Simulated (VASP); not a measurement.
# CaZn (P4/mmm) in VASP: single point with r2SCAN

Aim: the single point of CaZn with r2SCAN.

Everything below comes from runs of VASP 6.6.1. Logs are shortened: lines on timing, memory, paths and dates and some standing lists are left out, and cuts for length are marked.

## (1) The cell of the first run

It takes space group P4/mmm (No. 123, tetragonal). Conventional cell: a = 3.941 Å, b = 3.941 Å, c = 3.649 Å, α = 90.00°, β = 90.00°, γ = 90.00°. Within 4.4 Å of Ca (site symmetry 4/mmm) lie 8 Zn at 3.33 Å and 6 Ca at 3.65 to 3.94 Å. Zn (site symmetry 4/mmm) has 8 Ca at 3.33 Å and 6 Zn at 3.65 to 3.94 Å within 4.4 Å.

## (2) Single point, r2SCAN (strain +0.080 along x and y, +0.000 along z)

Input file POSCAR:

```
CaZn
1.0
    3.9405784176      0.0000000000      0.0000000000
    0.0000000000      3.9405784176      0.0000000000
    0.0000000000      0.0000000000      3.6486837200
Ca Zn
1 1
Direct
    0.0000000000      0.0000000000      0.0000000000
    0.5000000000      0.5000000000      0.5000000000
```

Input file INCAR.step1:

```
PREC     = Accurate       # precision mode
ENCUT    = 520            # plane-wave cutoff, eV
ISMEAR   = 0              # smearing method
SIGMA    = 0.15           # smearing width, eV
LREAL    = False          # projectors in reciprocal space
LASPH    = True           # aspherical terms in the spheres
NELM     = 60             # most SCF steps
NBANDS   = 18             # bands
GGA      = PE             # functional
ALGO     = Normal         # electronic algorithm
EDIFF    = 1E-4           # SCF threshold, eV
LWAVE    = True           # write WAVECAR
LCHARG   = False          # write CHGCAR
```

Input file INCAR.step2:

```
PREC     = Accurate       # precision mode
ENCUT    = 520            # plane-wave cutoff, eV
EDIFF    = 1E-7           # SCF threshold, eV
ISMEAR   = 0              # smearing method
SIGMA    = 0.15           # smearing width, eV
LREAL    = False          # projectors in reciprocal space
LASPH    = True           # aspherical terms in the spheres
NELM     = 60             # most SCF steps
ALGO     = Normal         # electronic algorithm
ISIF     = 2              # what is computed and relaxed
LWAVE    = False          # write WAVECAR
LCHARG   = False          # write CHGCAR
METAGGA  = R2SCAN         # meta-GGA
LMIXTAU  = True         
NBANDS   = 18             # bands
ISTART   = 1
```

Input file KPOINTS:

```
Automatic mesh
0
Gamma
  14 14 14
```

Potentials or basis: VASP PAW PBE potentials, release 64 (Ca_sv, Zn).

Started as:

```sh
$ cat potpaw_PBE.64/Ca_sv/POTCAR potpaw_PBE.64/Zn/POTCAR > POTCAR
$ cp INCAR.step1 INCAR
$ mpirun -np 1 vasp_std > vasp.out
$ cp INCAR.step2 INCAR
$ mpirun -np 1 vasp_std > vasp.out
```

OUTCAR:

```text
PREC = Accurate
   ENCUT = 520
   EDIFF = 1E-7
   ISMEAR = 0
   LREAL = False
   LASPH = True
   NELM = 60
   ISIF = 2
   METAGGA = R2SCAN
   ISTART = 1

 ion  position               nearest neighbor table
   1  0.000  0.000  0.000-
   2  0.500  0.500  0.500-

  LATTYP: Found a simple tetragonal cell.
 ALAT       =     3.9405784176
 C/A-ratio  =     0.9259259259

  Lattice vectors:

 A1 = (   3.9405784176,   0.0000000000,   0.0000000000)
 A2 = (   0.0000000000,   3.9405784176,   0.0000000000)
 A3 = (   0.0000000000,   0.0000000000,   3.6486837200)

Analysis of symmetry for initial positions (statically):
=====================================================================
 Subroutine PRICEL returns:
 Original cell was already a primitive cell.

 Routine SETGRP: Setting up the symmetry group for a
 simple tetragonal supercell.

 Subroutine GETGRP returns: Found 16 space group operations
 (whereof 16 operations were pure point group operations)
 out of a pool of 16 trial point group operations.

The static configuration has the point symmetry D_4h.

Analysis of symmetry for dynamics (positions and initial velocities):
=====================================================================
 Subroutine PRICEL returns:
 Original cell was already a primitive cell.

 Routine SETGRP: Setting up the symmetry group for a
 simple tetragonal supercell.

 Subroutine GETGRP returns: Found 16 space group operations
 (whereof 16 operations were pure point group operations)
 out of a pool of 16 trial point group operations.

The dynamic configuration has the point symmetry D_4h.

 Subroutine INISYM returns: Found 16 space group operations
 (whereof 16 operations are pure point group operations),
 and found     1 'primitive' translations

----------------------------------------------------------------------------------------

                                     Primitive cell

  volume of cell :      56.6573

  direct lattice vectors                    reciprocal lattice vectors
     3.940578418  0.000000000  0.000000000     0.253769852  0.000000000  0.000000000
     0.000000000  3.940578418  0.000000000     0.000000000  0.253769852  0.000000000
     0.000000000  0.000000000  3.648683720     0.000000000  0.000000000  0.274071440

  length of vectors
     3.940578418  3.940578418  3.648683720     0.253769852  0.253769852  0.274071440

  position of ions in fractional coordinates (direct lattice)
     0.000000000  0.000000000  0.000000000
     0.500000000  0.500000000  0.500000000

  ion indices of the primitive-cell ions
   primitive index   ion index
                 1           1
                 2           2

----------------------------------------------------------------------------------------

 KPOINTS: Automatic mesh

Automatic generation of k-mesh.
 Grid dimensions read from file:
 generate k-points for:   14   14   14

 Generating k-lattice:

  Cartesian coordinates                     Fractional coordinates (reciprocal lattice)
     0.018126418  0.000000000  0.000000000     0.071428571  0.000000000  0.000000000
     0.000000000  0.018126418  0.000000000     0.000000000  0.071428571  0.000000000
     0.000000000  0.000000000  0.019576531     0.000000000  0.000000000  0.071428571

  Length of vectors
     0.018126418  0.018126418  0.019576531

  Shift w.r.t. Gamma in fractional coordinates (k-lattice)
     0.000000000  0.000000000  0.000000000

 Subroutine IBZKPT returns following result:
 ===========================================

 Found    288 irreducible k-points:

 Following reciprocal coordinates:
            Coordinates               Weight
  0.000000  0.000000  0.000000      1.000000
  0.071429  0.000000  0.000000      4.000000
  0.142857  0.000000  0.000000      4.000000
  0.214286  0.000000  0.000000      4.000000
  0.285714  0.000000  0.000000      4.000000
  0.357143  0.000000  0.000000      4.000000
[... 16 lines left out ...]
  0.285714  0.214286  0.000000      8.000000
  0.357143  0.214286  0.000000      8.000000
 [... further k-points ...]
   k-points           NKPTS =    288   k-points in BZ     NKDIM =    288   number of bands    NBANDS=     18
   number of dos      NEDOS =    301   number of ions     NIONS =      2
   total plane-waves  NPLWV =  25200
   dimension x,y,z NGX =    30 NGY =   30 NGZ =   28
   dimension x,y,z NGXF=    60 NGYF=   60 NGZF=   56
   ions per type =               1   1
   NGX,Y,Z   is equivalent  to a cutoff of  12.66, 12.66, 12.76 a.u.
   NGXF,Y,Z  is equivalent  to a cutoff of  25.31, 25.31, 25.52 a.u.
 SYSTEM =  unknown system
   PREC   = accura    normal or accurate (medium, high low for compatibility)
   ISTART =      1    job   : 0-new  1-cont  2-samecut
   ICHARG =      0    charge: 1-file 2-atom 10-const
   ISPIN  =      1    spin polarized calculation?
   LNONCOLLINEAR =      F non collinear calculations
   LSORBIT =      F    spin-orbit coupling
   LASPH  =      T    aspherical Exc in radial PAW
   ENCUT  =  520.0 eV  38.22 Ry    6.18 a.u.   7.33  7.33  6.78*2*pi/ulx,y,z
   NELM   =     60;   NELMIN=  2; NELMDL=  0     # of ELM steps
   EDIFF  = 0.1E-06   stopping-criterion for ELM
   LREAL  =      F    real-space projection
   EDIFFG = 0.1E-05   stopping-criterion for IOM
   NSW    =      0    number of steps for IOM
   IBRION =     -1    ionic relax: 0-MD 1-quasi-New 2-CG
   NFREE  =      0    steps in history (QN), initial steepest desc. (CG)
   ISIF   =      2    stress and relaxation
   ISYM   =      2    0-nonsym 1-usesym 2-fastsym
   POTIM  = 0.5000    time-step for ionic-motion
   TEBEG  =    0.0;   TEEND  =   0.0 temperature during run
   PSTRESS=    0.0 pullay stress
   NELECT =      22.0000    total number of electrons
   NUPDOWN=      -1.0000    fix difference up-down
   EMIN   =  10.00;   EMAX   =-10.00  energy-range for DOS
   EFERMI =   0.00;   METHOD = LEGACY
   ISMEAR =     0;   SIGMA  =   0.15  broadening in eV -4-tet -1-fermi 0-gaus
   EFERMI_NEDOS =   21; number of points for ismear=-14 and -15
   IALGO  =     38    algorithm
   IMIX   =      4    mixing-type and parameters
     AMIX     =   0.40;   BMIX     =  1.00
     AMIX_MAG =   1.60;   BMIX_MAG =  1.00
  volume/ion in A,a.u.               =      28.33       191.17
  Fermi-wavevector in a.u.,A,eV,Ry     =   1.194346  2.256988 19.408214  1.426464
  Thomas-Fermi vector in A             =   2.330339
   LORBIT       =      0    0 simple, 1 ext, 2 COOP (PROOUT), +10 PAW based schemes
   METAGGA = R2SCAN    functional components
   LHFCALC =     F    Hartree Fock is set to
   AEXX    =    0.0000 exact exchange contribution
   IVDW    =     0    specifies the selected vdW correction
   LEPSILON=     F    determine dielectric tensor
   LRPA    =     F    only Hartree local field effects (RPA)
 non-spin polarized calculation
 Gauss-broadening in eV      SIGMA  =   0.15
  energy-cutoff  :      520.00
  volume of cell :       56.66
 maximum number of plane-waves:      1554
 NGX is ok and might be reduce to    30
   NGX = 15   NGY = 15   NGZ = 13

 number of electron      21.9999994 magnetization

 Free energy of the ion-electron system (eV)
  ---------------------------------------------------
  ext. energy  EPLUGINS =         0.00000000
  ---------------------------------------------------
  free energy    TOTEN  =       -16.27058863 eV

  energy without entropy =      -16.25586666  energy(sigma->0) =      -16.26322765

 E-fermi :   1.8773     XC(G=0):  -9.5133

 val. band max:        1.8742352683   @ k =   0.4286   0.3571   0.2857
 cond. band min:       1.8829757676   @ k =   0.3571   0.3571   0.3571
 fundamental gap:      0.0087404993
 Fermi energy:         1.8773405396

 k-point     1 :       0.0000    0.0000    0.0000
  band No.  band energies     occupation
      1     -41.4262      2.00000
      2     -21.5023      2.00000
      3     -21.5023      2.00000
      4     -21.4904      2.00000
      5      -5.3222      2.00000
      6      -5.3078      2.00000
[... 10 lines left out ...]
     17       6.5376      0.00000
     18       7.1699      0.00000

 k-point     2 :       0.0714    0.0000    0.0000
  band No.  band energies     occupation
      1     -41.4260      2.00000
      2     -21.5061      2.00000
      3     -21.5019      2.00000
      4     -21.4901      2.00000
      5      -5.3208      2.00000
      6      -5.3041      2.00000
[... 10 lines left out ...]
     17       6.5494      0.00000
     18       7.4514      0.00000

 k-point     3 :       0.1429    0.0000    0.0000
  band No.  band energies     occupation
      1     -41.4254      2.00000
      2     -21.5167      2.00000
      3     -21.5010      2.00000
      4     -21.4893      2.00000
      5      -5.3175      2.00000
      6      -5.2934      2.00000
[... 10 lines left out ...]
     17       7.0416      0.00000
     18       7.9564      0.00000

 k-point     4 :       0.2143    0.0000    0.0000
  band No.  band energies     occupation
      1     -41.4245      2.00000
      2     -21.5320      2.00000
      3     -21.4997      2.00000
      4     -21.4881      2.00000
      5      -5.3133      2.00000
      6      -5.2784      2.00000
[... 375 lines left out ...]
      4     -21.4858      2.00000
      5      -5.3028      2.00000
      6      -5.2477      2.00000
[... 10 lines left out ...]
     17       6.9789      0.00000
     18       9.2348      0.00000

 k-point    23 :       0.2857    0.2143    0.0000
  band No.  band energies     occupation
      1     -41.4219      2.00000
      2     -21.5453      2.00000
      3     -21.5267      2.00000
      4     -21.4845      2.00000
      5      -5.2987      2.00000
      6      -5.2530      2.00000
[... 10 lines left out ...]
     17       7.1830      0.00000
     18       9.6064      0.00000

 k-point    24 :       0.3571    0.2143    0.0000
  band No.  band energies     occupation
      1     -41.4210      2.00000
      2     -21.5600      2.00000
      3     -21.5251      2.00000
      4     -21.4833      2.00000
      5      -5.2954      2.00000
      6      -5.2616      2.00000
[... 10 lines left out ...]
     17       7.4861      0.00000
     18       9.5950      0.00000

 [... further k-points ...]

------------------------ aborting loop because EDIFF is reached ----------------------------------------

  FORCE on cell =-STRESS in cart. coord.  units (eV):
  Direction    XX          YY          ZZ          XY          YZ          ZX
  --------------------------------------------------------------------------------------
  -------------------------------------------------------------------------------------
  Total       -1.6609798     -1.6609798     -0.8616902      0.0000000      0.0000000      0.0000000
  in kB      -46.9698070    -46.9698070    -24.3671962      0.0000000      0.0000000      0.0000000
  external PRESSURE =     -39.4356034 kB  Pullay stress =       0.0000000 kB

 VOLUME and BASIS-vectors are now :
 -----------------------------------------------------------------------------
  energy-cutoff  :      520.00
  volume of cell :       56.66
      direct lattice vectors                 reciprocal lattice vectors
     3.940578418  0.000000000  0.000000000     0.253769852  0.000000000  0.000000000
     0.000000000  3.940578418  0.000000000     0.000000000  0.253769852  0.000000000
     0.000000000  0.000000000  3.648683720     0.000000000  0.000000000  0.274071440

 POSITION                                       TOTAL-FORCE (eV/Angst)
 -----------------------------------------------------------------------------------
      0.00000      0.00000      0.00000         0.000000      0.000000      0.000000
      1.97029      1.97029      1.82434         0.000000      0.000000      0.000000
 -----------------------------------------------------------------------------------
    total drift:                                0.000000      0.000000      0.000000

  FREE ENERGIE OF THE ION-ELECTRON SYSTEM (eV)
  ---------------------------------------------------
  free  energy   TOTEN  =       -16.2705886312 eV

  energy  without entropy=      -16.2558666608  energy(sigma->0) =      -16.26322765
```

Wall time 16 min (1 thread of Intel Xeon 8481C, shared host); peak memory 0.42 GiB.

What came out:

```
Free energy            : -16.2706 eV
Pressure               : -3.9 GPa
Band gap on the k mesh : zero (bands 11 and 12 overlap by 2.25 eV)
```

Caveat: the cell differs from its parent crystal (strain +0.080 along x and y, +0.000 along z); the cell stands under tension; the PAW data sets were made with another functional, which shifts forces and pressure a little.
